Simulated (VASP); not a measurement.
# MgCu4Sn (F-43m) in VASP: single point with r2SCAN

Aim: the single point of MgCu4Sn with r2SCAN.

Everything below comes from runs of VASP 6.6.1. Logs are shortened: lines on timing, memory, paths and dates and some standing lists are left out, and cuts for length are marked.

### 1 The cell of the first run

Symmetry: F-43m, No. 216, cubic system. Conventional cell: a = 7.215 Å, b = 7.215 Å, c = 7.215 Å, α = 90.00°, β = 90.00°, γ = 90.00°. Within 3.9 Å of Mg (site symmetry -43m) lie 12 Cu at 2.99 Å and 4 Sn at 3.12 Å. Cu (site symmetry 3m) has 6 Cu at 2.54 to 2.56 Å and 3 Mg at 2.99 Å and 3 Sn at 2.99 Å within 3.4 Å. Sn (site symmetry -43m) has 12 Cu at 2.99 Å and 4 Mg at 3.12 Å within 3.9 Å.

### 2 Single point, r2SCAN (15.65 Å³/atom)

File POSCAR:

```
MgCu4Sn
1.0
    0.0000000000      3.6075149749      3.6075149749
    3.6075149749      0.0000000000      3.6075149749
    3.6075149749      3.6075149749      0.0000000000
Mg Cu Sn
1 4 1
Direct
    0.7500000000      0.7500000000      0.7500000000
    0.3755293438      0.8734119687      0.3755293438
    0.3755293438      0.3755293438      0.8734119687
    0.3755293438      0.3755293438      0.3755293438
    0.8734119687      0.3755293438      0.3755293438
    0.0000000000      0.0000000000      0.0000000000
```

File INCAR.step1:

```
SYSTEM = MgCu4Sn
PREC = Accurate
ENCUT = 520
ISMEAR = 0
SIGMA = 0.1
LREAL = .FALSE.
LASPH = .TRUE.
NELM = 80
NBANDS = 39
GGA = PE
ALGO = Normal
EDIFF = 1E-4
LWAVE = .TRUE.
LCHARG = .FALSE.
```

File INCAR.step2:

```
SYSTEM = MgCu4Sn
PREC = Accurate
ENCUT = 520
EDIFF = 1E-6
ISMEAR = 0
SIGMA = 0.1
LREAL = .FALSE.
LASPH = .TRUE.
NELM = 80
ALGO = Normal
ISIF = 2
LWAVE = .FALSE.
LCHARG = .FALSE.
METAGGA = R2SCAN
LMIXTAU = .TRUE.
NBANDS = 39
ISTART = 1
```

File KPOINTS:

```
Automatic mesh
0
G
  10 10 10
  0 0 0
```

Potentials or basis: VASP PAW PBE potentials, release 64 (Mg, Cu, Sn_d).

Command:

```console
> cat potpaw_PBE.64/Mg/POTCAR potpaw_PBE.64/Cu/POTCAR potpaw_PBE.64/Sn_d/POTCAR > POTCAR
> cp INCAR.step1 INCAR
> mpirun -np 1 vasp_std > vasp.out
> cp INCAR.step2 INCAR
> mpirun -np 1 vasp_std > vasp.out
```

OUTCAR:

```text
SYSTEM = MgCu4Sn
   PREC = Accurate
   ENCUT = 520
   EDIFF = 1E-6
   ISMEAR = 0
   LREAL = .FALSE.
   LASPH = .TRUE.
   NELM = 80
   ISIF = 2
   METAGGA = R2SCAN
   ISTART = 1

 ion  position               nearest neighbor table
   1  0.750  0.750  0.750-   2 2.99   3 2.99   5 2.99   4 2.99   4 2.99   4 2.99   2 2.99   2 2.99
                             5 2.99   3 2.99   3 2.99   5 2.99   6 3.12   6 3.12   6 3.12   6 3.12
   2  0.376  0.873  0.376-   3 2.54   4 2.54   5 2.54   3 2.56   4 2.56   5 2.56   1 2.99   1 2.99
                             1 2.99   6 2.99   6 2.99   6 2.99
   3  0.376  0.376  0.873-   2 2.54   4 2.54   5 2.54   4 2.56   2 2.56   5 2.56   1 2.99   1 2.99
                             1 2.99   6 2.99   6 2.99   6 2.99
   4  0.376  0.376  0.376-   2 2.54   3 2.54   5 2.54   3 2.56   2 2.56   5 2.56   1 2.99   1 2.99
                             1 2.99   6 2.99   6 2.99   6 2.99
   5  0.873  0.376  0.376-   2 2.54   3 2.54   4 2.54   4 2.56   3 2.56   2 2.56   1 2.99   1 2.99
                             1 2.99   6 2.99   6 2.99   6 2.99
   6  0.000  0.000  0.000-   3 2.99   3 2.99   2 2.99   5 2.99   2 2.99   5 2.99   4 2.99   4 2.99
                             4 2.99   2 2.99   3 2.99   5 2.99   1 3.12   1 3.12   1 3.12   1 3.12

  LATTYP: Found a face centered cubic cell.
 ALAT       =     7.2150299498

  Lattice vectors:

 A1 = (   0.0000000000,   3.6075149749,   3.6075149749)
 A2 = (   3.6075149749,   0.0000000000,   3.6075149749)
 A3 = (   3.6075149749,   3.6075149749,   0.0000000000)

Analysis of symmetry for initial positions (statically):
=====================================================================
 Subroutine PRICEL returns:
 Original cell was already a primitive cell.

 Routine SETGRP: Setting up the symmetry group for a
 face centered cubic supercell.

 Subroutine GETGRP returns: Found 24 space group operations
 (whereof 24 operations were pure point group operations)
 out of a pool of 48 trial point group operations.

The static configuration has the point symmetry T_d .

Analysis of symmetry for dynamics (positions and initial velocities):
=====================================================================
 Subroutine PRICEL returns:
 Original cell was already a primitive cell.

 Routine SETGRP: Setting up the symmetry group for a
 face centered cubic supercell.

 Subroutine GETGRP returns: Found 24 space group operations
 (whereof 24 operations were pure point group operations)
 out of a pool of 48 trial point group operations.

The dynamic configuration has the point symmetry T_d .

 Subroutine INISYM returns: Found 24 space group operations
 (whereof 24 operations are pure point group operations),
 and found     1 'primitive' translations

----------------------------------------------------------------------------------------

[... 111 lines left out ...]
   NELECT =      60.0000    total number of electrons
   NUPDOWN=      -1.0000    fix difference up-down
   EMIN   =  10.00;   EMAX   =-10.00  energy-range for DOS
   EFERMI =   0.00;   METHOD = LEGACY
   ISMEAR =     0;   SIGMA  =   0.10  broadening in eV -4-tet -1-fermi 0-gaus
   EFERMI_NEDOS =   21; number of points for ismear=-14 and -15
   IALGO  =     38    algorithm
   IMIX   =      4    mixing-type and parameters
     AMIX     =   0.40;   BMIX     =  1.00
     AMIX_MAG =   1.60;   BMIX_MAG =  1.00
  volume/ion in A,a.u.               =      15.65       105.61
  Fermi-wavevector in a.u.,A,eV,Ry     =   1.410069  2.664644 27.052400  1.988295
  Thomas-Fermi vector in A             =   2.532061
   LORBIT       =      0    0 simple, 1 ext, 2 COOP (PROOUT), +10 PAW based schemes
   METAGGA = R2SCAN    functional components
   LHFCALC =     F    Hartree Fock is set to
   AEXX    =    0.0000 exact exchange contribution
   IVDW    =     0    specifies the selected vdW correction
   LEPSILON=     F    determine dielectric tensor
   LRPA    =     F    only Hartree local field effects (RPA)
 non-spin polarized calculation
 Gauss-broadening in eV      SIGMA  =   0.10
  energy-cutoff  :      520.00
  volume of cell :       93.90
 maximum number of plane-waves:      2565
 NGX is ok and might be reduce to    40
   NGX = 19   NGY = 19   NGZ = 19

 number of electron      60.0000016 magnetization

 Free energy of the ion-electron system (eV)
  ---------------------------------------------------
  ext. energy  EPLUGINS =         0.00000000
  ---------------------------------------------------
  free energy    TOTEN  =       -72.68643718 eV

  energy without entropy =      -72.68254328  energy(sigma->0) =      -72.68449023

 E-fermi :   6.6445     XC(G=0): -12.2468

 val. band max:        6.6190506575   @ k =  -0.2000   0.3000   0.1000
 cond. band min:       6.6554963876   @ k =  -0.4000   0.5000   0.1000
 fundamental gap:      0.0364457301
 Fermi energy:         6.6445093014

 k-point     1 :       0.0000    0.0000    0.0000
  band No.  band energies     occupation
      1     -15.3224      2.00000
      2     -15.3224      2.00000
      3     -15.3224      2.00000
      4     -15.3156      2.00000
      5     -15.3156      2.00000
      6      -3.5874      2.00000
[... 997 lines left out ...]
     38      13.9774      0.00000
     39      14.5085      0.00000

 [... further k-points ...]

------------------------ aborting loop because EDIFF is reached ----------------------------------------

  FORCE on cell =-STRESS in cart. coord.  units (eV):
  Direction    XX          YY          ZZ          XY          YZ          ZX
  --------------------------------------------------------------------------------------
  -------------------------------------------------------------------------------------
  Total       -5.0019509     -5.0019509     -5.0019509     -0.0000000     -0.0000000      0.0000000
  in kB      -85.3484389    -85.3484389    -85.3484389     -0.0000000     -0.0000000      0.0000000
  external PRESSURE =     -85.3484389 kB  Pullay stress =       0.0000000 kB

 VOLUME and BASIS-vectors are now :
 -----------------------------------------------------------------------------
  energy-cutoff  :      520.00
  volume of cell :       93.90
      direct lattice vectors                 reciprocal lattice vectors
     0.000000000  3.607514975  3.607514975    -0.138599563  0.138599563  0.138599563
     3.607514975  0.000000000  3.607514975     0.138599563 -0.138599563  0.138599563
     3.607514975  3.607514975  0.000000000     0.138599563  0.138599563 -0.138599563

 POSITION                                       TOTAL-FORCE (eV/Angst)
 -----------------------------------------------------------------------------------
      5.41127      5.41127      5.41127         0.000000      0.000000     -0.000000
      4.50557      2.70946      4.50557        -0.012509      0.012509     -0.012509
      4.50557      4.50557      2.70946        -0.012509     -0.012509      0.012509
      2.70946      2.70946      2.70946         0.012509      0.012509      0.012509
      2.70946      4.50557      4.50557         0.012509     -0.012509     -0.012509
      0.00000      0.00000      0.00000         0.000000      0.000000     -0.000000
 -----------------------------------------------------------------------------------
    total drift:                               -0.000003     -0.000003     -0.000002

  FREE ENERGIE OF THE ION-ELECTRON SYSTEM (eV)
  ---------------------------------------------------
  free  energy   TOTEN  =       -72.6864371761 eV

  energy  without entropy=      -72.6825432818  energy(sigma->0) =      -72.68449023
```

It took 15 min on 1 thread of Intel Xeon 8259CL, shared host; peak memory 0.36 GiB.

What came out:

- Free energy: -72.6864 eV
- Pressure: -8.5 GPa
- Largest force: 0.022 eV/Å
- Band gap on the k mesh: zero (bands 30 and 31 overlap by 1.12 eV)

Forces on the atoms (eV/Å):
```
Mg   0.000  0.000  0.000
Cu  -0.013  0.013 -0.013
Cu  -0.013 -0.013  0.013
Cu   0.013  0.013  0.013
Cu   0.013 -0.013 -0.013
Sn   0.000  0.000  0.000
```

Levels at points of the mesh, in eV from the Fermi level:
```csv
k point,band 28,band 29,band 30,band 31,band 32,band 33
"(0.00, 0.00, 0.00)",-0.81,-0.81,-0.81,0.84,1.99,1.99
"(0.50, 0.00, 0.00)",-0.84,-0.78,-0.78,0.77,1.34,1.34
"(0.50, 0.50, 0.00)",-1.94,-1.00,-1.00,-0.76,5.91,6.01
```

Caveat: the cell stands under tension; the PAW data sets were made with another functional, which shifts forces and pressure a little; spin-orbit coupling is left out, which moves the levels of the heavy elements.
